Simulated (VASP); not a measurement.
# MnO in VASP: notebook, part 2 of 2

VASP 6.6.1. Earlier steps stand in the parts before.

### Step 3. Relaxation of cell and atoms, BLYP, collinear spin, antiferromagnetic start

This run uses another cell than the first one, of 10.99 Å³/atom.

Contents of INCAR:

```
SYSTEM = MnO
  AGGAC = 1.0
  AGGAX = 1.0
  ALDAC = 0.0
  ALDAX = 1.0
  ALGO = Normal
  EDIFF = 1E-6
  EDIFFG = -0.005
  ENCUT = 600
  GGA = B5
  IBRION = 2
  ISIF = 3
  ISMEAR = 0
  ISPIN = 2
  LASPH = .TRUE.
  LCHARG = .FALSE.
  LMAXMIX = 4
  LORBIT = 11
  LREAL = .FALSE.
  LWAVE = .FALSE.
  MAGMOM = 4 -4 0 0
  NELM = 150
  NSW = 80
  PREC = Accurate
  SIGMA = 0.02
```

Contents of KPOINTS:

```
k-points
0
G
  9 9 9
  0 0 0
```

Contents of POSCAR:

```
MnO
1.0
    2.2230000000      4.4460000000      2.2230000000
    4.4460000000      2.2230000000      2.2230000000
    4.4460000000      4.4460000000      0.0000000000
Mn O
2 2
Direct
    0.0000000000      0.0000000000      0.0000000000
    0.0000000000      0.0000000000      0.5000000000
    0.5000000000      0.5000000000      0.7500000000
    0.5000000000      0.5000000000      0.2500000000
```

Potentials or basis: VASP PAW PBE potentials, release 64 (Mn_pv, O).

On the command line:

```sh
cat potpaw_PBE.64/Mn_pv/POTCAR potpaw_PBE.64/O/POTCAR > POTCAR
mpirun -np 1 vasp_std > vasp.out
```

OUTCAR:

```text
SYSTEM = MnO
   EDIFF = 1E-6
   EDIFFG = -0.005
   ENCUT = 600
   GGA = B5
   IBRION = 2
   ISIF = 3
   ISMEAR = 0
   ISPIN = 2
   LASPH = .TRUE.
   LORBIT = 11
   LREAL = .FALSE.
   NELM = 150
   NSW = 80
   PREC = Accurate

 ion  position               nearest neighbor table
   1  0.000  0.000  0.000-   4 2.22   3 2.22   4 2.22   3 2.22   4 2.22   3 2.22   2 3.14   2 3.14
                             2 3.14   2 3.14   2 3.14   2 3.14
   2  0.000  0.000  0.500-   3 2.22   3 2.22   4 2.22   3 2.22   4 2.22   4 2.22   1 3.14   1 3.14
                             1 3.14   1 3.14   1 3.14   1 3.14
   3  0.500  0.500  0.750-   1 2.22   1 2.22   2 2.22   1 2.22   2 2.22   2 2.22
   4  0.500  0.500  0.250-   2 2.22   1 2.22   2 2.22   1 2.22   2 2.22   1 2.22

  LATTYP: Found a trigonal (rhomboedric) cell.
 ALAT       =     5.4452156982
 COS(alpha) =     0.8333333333

  Lattice vectors:

 A1 = (   2.2230000000,   2.2230000000,   4.4460000000)
 A2 = (   4.4460000000,   2.2230000000,   2.2230000000)
 A3 = (   2.2230000000,   4.4460000000,   2.2230000000)

Analysis of symmetry for initial positions (statically):
=====================================================================
 Subroutine PRICEL returns following result:

  LATTYP: Found a face centered cubic cell.
 ALAT       =     4.4460000000
[... 12 lines left out ...]
 Subroutine GETGRP returns: Found 12 space group operations
[... 211 lines left out ...]
  Total        1.1484863      1.1484863      1.1484863     -0.4594618     -0.4594618     -0.4594618
  in kB       41.8753106     41.8753106     41.8753106    -16.7525765    -16.7525765    -16.7525765
  external PRESSURE =      41.8753106 kB  Pullay stress =       0.0000000 kB
[... 225 lines left out ...]
 number of electron      38.0000000 magnetization       0.0000000

 number of electron      38.0000000 magnetization      -0.0000000

 Free energy of the ion-electron system (eV)
  ---------------------------------------------------
  ext. energy  EPLUGINS =         0.00000000
  ---------------------------------------------------
  free energy    TOTEN  =       -30.93116336 eV

  energy without entropy =      -30.93116336  energy(sigma->0) =      -30.93116336

 E-fermi :   6.9406     XC(G=0): -11.1841

 val. band max:        6.7847150235   @ k =   0.4444   0.4444   0.4444
 cond. band min:       7.8502053405   @ k =   0.0000   0.0000   0.0000
 fundamental gap:      1.0654903170
 Fermi energy:         6.9405729965

 spin component 1

 k-point     1 :       0.0000    0.0000    0.0000
  band No.  band energies     occupation
      1     -42.6765      1.00000
      2     -42.6216      1.00000
      3     -42.6216      1.00000
      4     -38.1484      1.00000
      5     -38.1026      1.00000
      6     -38.1026      1.00000
[... 613 lines left out ...]
     22       9.4594      0.00000
     23      10.1477      0.00000

 [... further k-points ...]

 spin component 2

 k-point     1 :       0.0000    0.0000    0.0000
  band No.  band energies     occupation
      1     -42.6765      1.00000
      2     -42.6216      1.00000
      3     -42.6216      1.00000
      4     -38.1484      1.00000
      5     -38.1026      1.00000
      6     -38.1026      1.00000
[... 646 lines left out ...]
  FREE ENERGIE OF THE ION-ELECTRON SYSTEM (eV)
  ---------------------------------------------------
  free  energy   TOTEN  =       -30.9311633570 eV

  energy  without entropy=      -30.9311633570  energy(sigma->0) =      -30.93116336

 reached required accuracy - stopping structural energy minimisation

 total charge

# of ion       s       p       d       tot
------------------------------------------
    1        0.195   6.166   4.998  11.359
    2        0.195   6.166   4.998  11.359
    3        1.550   3.425   0.000   4.975
    4        1.550   3.425   0.000   4.975
--------------------------------------------------
tot          3.490  19.182   9.996  32.668

 magnetization (x)

# of ion       s       p       d       tot
------------------------------------------
    1        0.010   0.009   4.297   4.316
    2       -0.010  -0.009  -4.297  -4.316
    3        0.000   0.000   0.000   0.000
    4        0.000   0.000   0.000   0.000
--------------------------------------------------
tot          0.000   0.000   0.000   0.000
```

CONTCAR:

```text
MnO
   1.00000000000000
     2.1617374908371900    4.4311914939775834    2.1617374908371900
     4.4311914939775834    2.1617374908371900    2.1617374908371900
     4.4311914939775834    4.4311914939775834   -0.1077165123032031
  Mn              O
     2     2
Direct
     0.0000000000000000    0.0000000000000000    0.0000000000000000
     0.0000000000000000    0.0000000000000000    0.5000000000000000
     0.5000000000000000    0.5000000000000000    0.7500000000000000
     0.5000000000000000    0.5000000000000000    0.2500000000000000

  0.00000000E+00  0.00000000E+00  0.00000000E+00
  0.00000000E+00  0.00000000E+00  0.00000000E+00
  0.00000000E+00  0.00000000E+00  0.00000000E+00
  0.00000000E+00  0.00000000E+00  0.00000000E+00
```

Run time: 29 min. Hardware: 1 thread of Intel Xeon 6975P-C (Granite Rapids), shared host; peak memory 0.51 GiB.

What came out:

* Free energy: -30.9312 eV
* Relaxed volume: 11.27 Å³/atom
* Relaxed cell: a = 5.383 Å, b = 5.383 Å, c = 6.268 Å, α = 30.80°, β = 30.80°, γ = 34.69°
* Space group after relaxing (to 0.1 Å): R-3m (No. 166)
* Energy gained by relaxing: 7.8 meV/atom
* Ionic steps: 7
* Pressure after relaxing: 0.0 GPa
* Band gap on the k mesh: 1.07 eV
* Net moment: 0.00 μB per cell
* Site moments: Mn +4.32, -4.32; O +0.00 μB
* Valence electrons inside the program's atomic spheres: Mn 11.36; O 4.97

Step by step:
```csv
step,energy change (eV),largest force (eV/Å),pressure (GPa),volume (Å³)
1,0.0000,0.0000,4.19,43.94
2,-0.0234,0.0000,-1.83,45.79
3,-0.0248,0.0000,-0.71,45.42
4,-0.0294,0.0000,-0.38,45.27
5,-0.0310,0.0000,-0.17,45.15
6,-0.0312,0.0000,-0.08,45.10
7,-0.0312,0.0000,-0.04,45.09
```

Final structure:
```yaml
crystal:
  lattice:
    - [2.16174, 4.43119, 2.16174]
    - [4.43119, 2.16174, 2.16174]
    - [4.43119, 4.43119, -0.10772]
  atoms:
    - { symbol: Mn, position: [0.00000, 0.00000, 0.00000] }
    - { symbol: Mn, position: [0.00000, 0.00000, 0.50000] }
    - { symbol: O, position: [0.50000, 0.50000, 0.75000] }
    - { symbol: O, position: [0.50000, 0.50000, 0.25000] }
```

Caveat: the PAW data sets were made with another functional, which shifts forces and pressure a little; an odd mesh through Γ misses points on the zone boundary, where band edges can lie.
